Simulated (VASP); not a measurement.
# NiTe2 (Melonite) (P-3m1) in VASP: single point with r2SCAN+D3(BJ)

Aim: the single point of NiTe2 (Melonite) with r2SCAN+D3(BJ).

Program: VASP 6.6.1. These are calculated values, not measurements. Logs are shortened: lines on timing, memory, paths and dates and some standing lists are left out, and cuts for length are marked.

## (1) The crystal as given

Symmetry: P-3m1, No. 164, trigonal system. Conventional cell: a = 3.847 Å, b = 3.847 Å, c = 5.255 Å, α = 90.00°, β = 90.00°, γ = 120.00°. Ni (site symmetry -3m) has 6 Te at 2.57 Å as nearest neighbours. Te (site symmetry 3m) has 3 Ni at 2.57 Å as nearest neighbours.

## (2) Single point, r2SCAN+D3(BJ)

Input file POSCAR:

```
NiTe2
1.0
    3.8471500270      0.0000000000      0.0000000000
   -1.9235750135      3.3317296556      0.0000000000
    0.0000000000      0.0000000000      5.2546143578
Ni Te
1 2
Direct
    0.0000000000      0.0000000000      0.0000000000
    0.3333333333      0.6666666667      0.2468519580
    0.6666666667      0.3333333333      0.7531480420
```

Input file INCAR.step1:

```
SYSTEM = NiTe2
ALGO = Normal
EDIFF = 1E-4
ENCUT = 520
GGA = PE
ISMEAR = 0
LASPH = .TRUE.
LCHARG = .FALSE.
LREAL = .FALSE.
LWAVE = .TRUE.
NBANDS = 18
NELM = 100
PREC = Accurate
SIGMA = 0.05
```

Input file INCAR.step2:

```
SYSTEM = NiTe2
ALGO = Normal
EDIFF = 1E-6
ENCUT = 520
ISIF = 2
ISMEAR = 0
ISTART = 1
IVDW = 12
LASPH = .TRUE.
LCHARG = .FALSE.
LMIXTAU = .TRUE.
LREAL = .FALSE.
LWAVE = .FALSE.
METAGGA = R2SCAN
NBANDS = 18
NELM = 100
PREC = Accurate
SIGMA = 0.05
VDW_A1 = 0.49484001
VDW_A2 = 5.73083694
VDW_S6 = 1.0
VDW_S8 = 0.78981345
```

Input file KPOINTS:

```
k-points
0
G
  10 10 6
  0 0 0
```

Potentials or basis: VASP PAW PBE potentials, release 64 (Ni, Te).

Started as:

```sh
$ cat potpaw_PBE.64/Ni/POTCAR potpaw_PBE.64/Te/POTCAR > POTCAR
$ cp INCAR.step1 INCAR
$ mpirun -np 1 vasp_std > vasp.out
$ cp INCAR.step2 INCAR
$ mpirun -np 1 vasp_std > vasp.out
```

OUTCAR:

```text
SYSTEM = NiTe2
   EDIFF = 1E-6
   ENCUT = 520
   ISIF = 2
   ISMEAR = 0
   ISTART = 1
   IVDW = 12
   LASPH = .TRUE.
   LREAL = .FALSE.
   METAGGA = R2SCAN
   NELM = 100
   PREC = Accurate
 IVDW          = 12

 ion  position               nearest neighbor table
   1  0.000  0.000  0.000-   2 2.57   3 2.57   3 2.57   2 2.57   3 2.57   2 2.57
   2  0.333  0.667  0.247-   1 2.57   1 2.57   1 2.57   3 3.42   3 3.42   3 3.42   3 3.47   3 3.47
                             3 3.47
   3  0.667  0.333  0.753-   1 2.57   1 2.57   1 2.57   2 3.42   2 3.42   2 3.42   2 3.47   2 3.47
                             2 3.47

  LATTYP: Found a hexagonal cell.
 ALAT       =     3.8471500270
 C/A-ratio  =     1.3658459693

  Lattice vectors:

 A1 = (   3.8471500270,   0.0000000000,   0.0000000000)
 A2 = (  -1.9235750135,   3.3317296556,   0.0000000000)
 A3 = (   0.0000000000,   0.0000000000,   5.2546143578)

Analysis of symmetry for initial positions (statically):
=====================================================================
 Subroutine PRICEL returns:
 Original cell was already a primitive cell.

 Routine SETGRP: Setting up the symmetry group for a
 hexagonal supercell.

 Subroutine GETGRP returns: Found 12 space group operations
 (whereof 12 operations were pure point group operations)
 out of a pool of 24 trial point group operations.

The static configuration has the point symmetry D_3d.

Analysis of symmetry for dynamics (positions and initial velocities):
=====================================================================
 Subroutine PRICEL returns:
 Original cell was already a primitive cell.

 Routine SETGRP: Setting up the symmetry group for a
 hexagonal supercell.

 Subroutine GETGRP returns: Found 12 space group operations
 (whereof 12 operations were pure point group operations)
 out of a pool of 24 trial point group operations.

The dynamic configuration has the point symmetry D_3d.

 Subroutine INISYM returns: Found 12 space group operations
 (whereof 12 operations are pure point group operations),
 and found     1 'primitive' translations

----------------------------------------------------------------------------------------

                                     Primitive cell

  volume of cell :      67.3519
[... 88 lines left out ...]
   LASPH  =      T    aspherical Exc in radial PAW
   ENCUT  =  520.0 eV  38.22 Ry    6.18 a.u.   7.15  7.15  9.77*2*pi/ulx,y,z
   NELM   =    100;   NELMIN=  2; NELMDL=  0     # of ELM steps
   EDIFF  = 0.1E-05   stopping-criterion for ELM
   LREAL  =      F    real-space projection
   EDIFFG = 0.1E-04   stopping-criterion for IOM
   NSW    =      0    number of steps for IOM
   IBRION =     -1    ionic relax: 0-MD 1-quasi-New 2-CG
   NFREE  =      0    steps in history (QN), initial steepest desc. (CG)
   ISIF   =      2    stress and relaxation
   ISYM   =      2    0-nonsym 1-usesym 2-fastsym
   POTIM  = 0.5000    time-step for ionic-motion
   TEBEG  =    0.0;   TEEND  =   0.0 temperature during run
   PSTRESS=    0.0 pullay stress
   NELECT =      22.0000    total number of electrons
   NUPDOWN=      -1.0000    fix difference up-down
   EMIN   =  10.00;   EMAX   =-10.00  energy-range for DOS
   EFERMI =   0.00;   METHOD = LEGACY
   ISMEAR =     0;   SIGMA  =   0.05  broadening in eV -4-tet -1-fermi 0-gaus
   EFERMI_NEDOS =   21; number of points for ismear=-14 and -15
   IALGO  =     38    algorithm
   IMIX   =      4    mixing-type and parameters
     AMIX     =   0.40;   BMIX     =  1.00
     AMIX_MAG =   1.60;   BMIX_MAG =  1.00
  volume/ion in A,a.u.               =      22.45       151.50
  Fermi-wavevector in a.u.,A,eV,Ry     =   1.127455  2.130581 17.295105  1.271154
  Thomas-Fermi vector in A             =   2.264141
   LORBIT       =      0    0 simple, 1 ext, 2 COOP (PROOUT), +10 PAW based schemes
   METAGGA = R2SCAN    functional components
   LHFCALC =     F    Hartree Fock is set to
   AEXX    =    0.0000 exact exchange contribution
   IVDW    =    12    specifies the selected vdW correction
   LEPSILON=     F    determine dielectric tensor
   LRPA    =     F    only Hartree local field effects (RPA)
 non-spin polarized calculation
 Gauss-broadening in eV      SIGMA  =   0.05
  energy-cutoff  :      520.00
  volume of cell :       67.35
 maximum number of plane-waves:      1840
 NGX is ok and might be reduce to    30
   NGX = 15   NGY = 15   NGZ = 19

 number of electron      21.9999991 magnetization

 Free energy of the ion-electron system (eV)
  ---------------------------------------------------
  ext. energy  EPLUGINS =         0.00000000
  ---------------------------------------------------
  free energy    TOTEN  =       -63.46374438 eV

  energy without entropy =      -63.46102497  energy(sigma->0) =      -63.46238467

 E-fermi :   8.2281     XC(G=0): -11.0455

 val. band max:        8.2250001433   @ k =   0.0000   0.0000   0.1667
 cond. band min:       8.2423508483   @ k =   0.3000   0.3000   0.1667
 fundamental gap:      0.0173507050
 Fermi energy:         8.2280819245

 k-point     1 :       0.0000    0.0000    0.0000
  band No.  band energies     occupation
      1      -6.2631      2.00000
      2      -2.5983      2.00000
      3       1.7631      2.00000
      4       4.2909      2.00000
      5       4.2909      2.00000
      6       5.7729      2.00000
[... 481 lines left out ...]
      5       4.6682      2.00000
      6       4.7472      2.00000
[... 10 lines left out ...]
     17      16.0965      0.00000
     18      19.5561      0.00000

 [... further k-points ...]

------------------------ aborting loop because EDIFF is reached ----------------------------------------

 Edisp (eV)   -0.69211

 E8    (eV) :    -0.2448

  FORCE on cell =-STRESS in cart. coord.  units (eV):
  Direction    XX          YY          ZZ          XY          YZ          ZX
  --------------------------------------------------------------------------------------
  -------------------------------------------------------------------------------------
  Total      -0.05374    -0.05374    -0.02985     0.00000     0.00000     0.00000
  in kB      -1.27832    -1.27832    -0.71019     0.00000     0.00000     0.00000
  external pressure =       -1.09 kB  Pullay stress =        0.00 kB

 VOLUME and BASIS-vectors are now :
 -----------------------------------------------------------------------------
  energy-cutoff  :      520.00
  volume of cell :       67.35
      direct lattice vectors                 reciprocal lattice vectors
     3.847150027  0.000000000  0.000000000     0.259932676  0.150072200  0.000000000
    -1.923575014  3.331729656  0.000000000     0.000000000  0.300144400  0.000000000
     0.000000000  0.000000000  5.254614358     0.000000000  0.000000000  0.190308923

 POSITION                                       TOTAL-FORCE (eV/Angst)
 -----------------------------------------------------------------------------------
      0.00000      0.00000      0.00000        -0.000000      0.000000      0.000000
     -0.00000      2.22115      1.29711        -0.000000      0.000000      0.015875
      1.92358      1.11058      3.95750         0.000000     -0.000000     -0.015875
 -----------------------------------------------------------------------------------
    total drift:                                0.000000     -0.000000      0.000000

  FREE ENERGIE OF THE ION-ELECTRON SYSTEM (eV)
  ---------------------------------------------------
  free  energy   TOTEN  =       -64.1558570293 eV

  energy  without entropy=      -64.1531376191  energy(sigma->0) =      -64.15449732
```

OSZICAR.step1:

```text
N       E                     dE             d eps       ncg     rms          rms(c)
DAV:   1     0.114535232283E+03    0.11454E+03   -0.91259E+03  2600   0.113E+03
DAV:   2    -0.531192746427E+01   -0.11985E+03   -0.11468E+03  2750   0.231E+02
DAV:   3    -0.131854803417E+02   -0.78736E+01   -0.77058E+01  3236   0.649E+01
DAV:   4    -0.133766673433E+02   -0.19119E+00   -0.19077E+00  3348   0.957E+00
DAV:   5    -0.133813126121E+02   -0.46453E-02   -0.46451E-02  3286   0.154E+00    0.144E+01
DAV:   6    -0.176790553243E+02   -0.42977E+01   -0.37928E+01  2818   0.112E+02    0.221E+01
DAV:   7    -0.125844365630E+02    0.50946E+01   -0.83832E+00  3342   0.679E+01    0.570E+00
DAV:   8    -0.125380010738E+02    0.46435E-01   -0.24487E+00  3366   0.270E+01    0.467E+00
DAV:   9    -0.124095385015E+02    0.12846E+00   -0.74161E-01  3068   0.140E+01    0.159E+00
DAV:  10    -0.124099725054E+02   -0.43400E-03   -0.21732E-02  2882   0.108E+00    0.126E+00
DAV:  11    -0.124092921559E+02    0.68035E-03   -0.17545E-03  3100   0.455E-01    0.417E-01
DAV:  12    -0.124092017955E+02    0.90360E-04   -0.28574E-04  2578   0.118E-01
   1 F= -.12409202E+02 E0= -.12407846E+02  d E =-.271196E-02
```

It took 5 min on 1 thread of Intel Xeon Platinum 8259CL at 2.50GHz (Skylake/Cascade Lake), shared host; peak memory 0.26 GiB.

What came out:

| Quantity | Value |
| --- | --- |
| Free energy | -64.1559 eV |
| Pressure | -0.1 GPa |
| Largest force | 0.016 eV/Å |
| Band gap on the k mesh | none (metal or under the smearing width) |
| Dispersion energy per atom | -0.231 eV |

Forces on the atoms (eV/Å):
```
Ni   0.000  0.000  0.000
Te   0.000  0.000  0.016
Te   0.000  0.000 -0.016
```

Levels at points of the mesh, in eV from the Fermi level:
```csv
k point,band 9,band 10,band 11,band 12,band 13,band 14
"(0.00, 0.00, 0.00)",0.19,0.19,0.92,0.92,2.44,4.02
"(0.50, 0.00, 0.00)",-2.34,-2.28,-1.95,-0.01,2.08,3.46
"(0.00, 0.00, 0.50)",-0.83,-0.37,-0.37,1.66,1.66,5.02
"(0.50, 0.00, 0.50)",-2.28,-2.24,-0.45,0.44,1.18,4.72
```

Caveat: the PAW data sets were made with another functional, which shifts forces and pressure a little; pairwise dispersion overbinds metals, which lowers pressure and volume. Spin polarisation is off, so any magnetic state and its effect on volume and gap are missing.
